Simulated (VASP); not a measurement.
# MgO: convergence, energy and pressure at two fixed cells

MgO, R3m (no. 160), 2 atoms in the cell. VdW-DF-cx; PAW potentials Mg, O (PBE set). VASP 6.6.1.

Wanted: energy difference within 1 meV/atom; pressure within 0.1 GPa; forces within 0.005 eV/Å; gap on the mesh within 0.01 eV.

Second cell: the given cell, volume scaled by 1.03.

The series start from ENCUT (eV): 520; k mesh: 7 x 7 x 7; PREC and ADDGRID: Accurate; LASPH: yes; EDIFF (eV): 1e-7; ALGO and mixing: Normal; LREAL: no; GGA_COMPAT: no. Each series keeps the choices made before it, and each single choice may use up half of a tolerance. Times cover all steps of a run.

## ENCUT (eV)

| ENCUT (eV) | Energy difference (meV/atom) | Pressure (GPa) | Forces, largest deviation (eV/Å) | Gap on the mesh (eV) | Time (s) |
|---|---|---|---|---|---|
| 300 | -1.1 | -36.55 | 0.0028 | 4.953 | 18 |
| 350 | -4.8 | -12.14 | 0.0028 | 4.980 | 16 |
| 400 | -3.9 | -1.71 | 0.0013 | 4.973 | 21 |
| 450 | -5.8 | 2.31 | 0.0011 | 4.966 | 33 |
| 520 | -5.6 | 3.55 | 0.0009 | 4.963 | 39 |
| 600 | -5.5 | 3.34 | 0.0010 | 4.964 | 39 |
| 700 | -5.4 | 3.30 | 0.0004 | 4.966 | 62 |
| 800 | -5.4 | 3.50 | 0.0001 | 4.967 | 58 |
| 900 | -5.4 | 3.61 | 0.0001 | 4.967 | 78 |
| 1000 | -5.4 | 3.61 | 0.0001 | 4.967 | 96 |
| 1200 (reference) | -5.4 | 3.59 | 0.0000 | 4.967 | 131 |

Chosen: 900, the loosest value from which every tighter one stays within half of the tolerance.

## k mesh

| k mesh | Energy difference (meV/atom) | Pressure (GPa) | Forces, largest deviation (eV/Å) | Gap on the mesh (eV) | Time (s) |
|---|---|---|---|---|---|
| 4 x 4 x 4 | -5.5 | 3.65 | 0.0007 | 4.959 | 86 |
| 5 x 5 x 5 | -5.4 | 3.61 | 0.0001 | 4.965 | 80 |
| 7 x 7 x 7 | -5.4 | 3.61 | 0.0000 | 4.967 | 78 |
| 9 x 9 x 9 | -5.4 | 3.61 | 0.0000 | 4.967 | 99 |
| 12 x 12 x 12 (reference) | -5.4 | 3.61 | 0.0000 | 4.967 | 90 |

Chosen: 5 x 5 x 5.

## PREC and ADDGRID

| PREC and ADDGRID | Energy difference (meV/atom) | Pressure (GPa) | Forces, largest deviation (eV/Å) | Gap on the mesh (eV) | Time (s) |
|---|---|---|---|---|---|
| Low | -5.5 | 3.62 | 0.0011 | 4.966 | 7.2 |
| Normal | -5.4 | 3.61 | 0.0000 | 4.965 | 38 |
| Accurate | -5.4 | 3.61 | 0.0000 | 4.965 | 80 |
| Accurate, ADDGRID (reference) | -5.4 | 3.61 | 0.0000 | 4.965 | 103 |

Chosen: Low.

## LASPH

| LASPH | Energy difference (meV/atom) | Pressure (GPa) | Forces, largest deviation (eV/Å) | Gap on the mesh (eV) | Time (s) |
|---|---|---|---|---|---|
| no | -5.5 | 3.62 | 0.0000 | 4.966 | 7.4 |
| yes (reference) | -5.5 | 3.62 | 0.0000 | 4.966 | 7.2 |

Chosen: no.

## EDIFF (eV)

| EDIFF (eV) | Energy difference (meV/atom) | Pressure (GPa) | Forces, largest deviation (eV/Å) | Gap on the mesh (eV) | Time (s) |
|---|---|---|---|---|---|
| 0.0001 | -5.5 | 3.60 | 0.0001 | 4.965 | 7.1 |
| 1e-5 | -5.5 | 3.61 | 0.0001 | 4.965 | 6.5 |
| 1e-6 | -5.5 | 3.61 | 0.0000 | 4.965 | 6.6 |
| 1e-7 | -5.5 | 3.62 | 0.0000 | 4.966 | 7.4 |
| 1e-8 (reference) | -5.5 | 3.62 | 0.0000 | 4.966 | 8.2 |

Chosen: 0.0001.

## ALGO and mixing

| ALGO and mixing | Energy difference (meV/atom) | Pressure (GPa) | Forces, largest deviation (eV/Å) | Gap on the mesh (eV) | Time (s) |
|---|---|---|---|---|---|
| Normal | -5.5 | 3.60 | 0.0000 | 4.965 | 7.1 |
| Fast | -5.5 | 2.68 | 0.0004 | 4.957 | 6.3 |
| All | -5.5 | 3.65 | 0.0000 | 4.966 | 8.4 |
| Damped, TIME 0.4 | -5.5 | 4.12 | 0.0002 | 4.956 | 9.2 |

Chosen: Normal; no other choice that stays within half of the tolerance saves 30 % of the time.

All of these runs have EDIFF = 0.0001, as chosen above.

## LREAL

| LREAL | Energy difference (meV/atom) | Pressure (GPa) | Forces, largest deviation (eV/Å) | Gap on the mesh (eV) | Time (s) |
|---|---|---|---|---|---|
| no | -5.5 | 3.60 | 0.0000 | 4.965 | 7.1 |
| Auto | -17.0 | 2.60 | 0.0213 | 4.960 | 6.7 |

Chosen: no.

## GGA_COMPAT

| GGA_COMPAT | Energy difference (meV/atom) | Pressure (GPa) | Forces, largest deviation (eV/Å) | Gap on the mesh (eV) | Time (s) |
|---|---|---|---|---|---|
| no | -5.5 | 3.60 | 0.0000 | 4.965 | 7.1 |
| yes | -5.5 | 3.60 | 0.0000 | 4.965 | 6.4 |

Chosen: no.

## All choices together

| Input | Energy difference (meV/atom) | Pressure (GPa) | Forces, largest deviation (eV/Å) | Gap on the mesh (eV) | Time (s) |
|---|---|---|---|---|---|
| program defaults, coarse mesh (naive) | -7.0 | -1.94 | 0.0001 | 4.972 | 8.3 |
| chosen settings | -5.5 | 3.60 | 0.0010 | 4.965 | 7.1 |
| reference settings throughout | -5.4 | 3.60 | 0.0000 | 4.967 | 243 |

The tolerance is met.

Values of the reference run: Forces: 0.1734, 0.1734, 0.1734, -0.1734, -0.1734, -0.1734 eV/Å.

## The input

INCAR:
```
AGGAC    = 0.0          
ALGO     = Normal         # electronic algorithm
EDIFF    = 1E-4           # SCF threshold, eV
ENCUT    = 900            # plane-wave cutoff, eV
GGA      = CX             # functional
GGA_COMPAT= False        
ISIF     = 2              # what is computed and relaxed
ISMEAR   = 0              # smearing method
KPAR     = 4            
LASPH    = False          # aspherical terms in the spheres
LCHARG   = False          # write CHGCAR
LREAL    = False          # projectors in reciprocal space
LUSE_VDW = True         
LWAVE    = False          # write WAVECAR
NBANDS   = 11             # bands
NELM     = 150            # most SCF steps
PREC     = Low            # precision mode
SIGMA    = 0.02           # smearing width, eV
```

KPOINTS:
```
Automatic mesh
0
Gamma
  5 5 5
  0 0 0
```

POSCAR.step1:
```
MgO
1.0
    0.0000000000      2.1177651331      2.1177651331
    2.1177651331      0.0000000000      2.1177651331
    2.1177651331      2.1177651331      0.0000000000
Mg O
1 1
Direct
    0.0000000000      0.0000000000      0.0000000000
    0.5000000000      0.5000000000      0.5000000000
```

POSCAR.step2:
```
MgO
1.0
    0.0000000000      2.0970013927      2.0970013927
    2.0970013927      0.0000000000      2.0970013927
    2.0970013927      2.0970013927      0.0000000000
Mg O
1 1
Direct
    0.0000000000      0.0000000000      0.0000000000
    0.5068830500      0.5068830500      0.5068830500
```

Commands (each step's output is kept before the next begins):
```
cat potpaw_PBE.64/Mg/POTCAR potpaw_PBE.64/O/POTCAR > POTCAR
cp POSCAR.step1 POSCAR
mpirun -np 4 vasp_std > vasp.out
rm WAVECAR CHG
cp POSCAR.step2 POSCAR
mpirun -np 4 vasp_std > vasp.out
```

Limits: One atom is displaced by 0.05 Å on purpose; pressure, forces and gap belong to that cell (POSCAR.step2), and the energy difference is that of POSCAR.step1 less this one, displacement or strain included.

The chosen input took VASP 6.6.1 7.1 s on 4 cores (Intel Xeon 6975P-C (Granite Rapids)), a shared host.

## An input that fails: cutoff far too low

It runs to its end, but against the unchanged starting input it is off by 32.6 meV/atom in the energy difference, 291.64 GPa in the pressure, 0.0438 eV/Å in the forces, 1.702 eV in the gap on the mesh.

Changes against the starting input:
```
(all steps)
- ENCUT = 520
+ ENCUT = 150
```
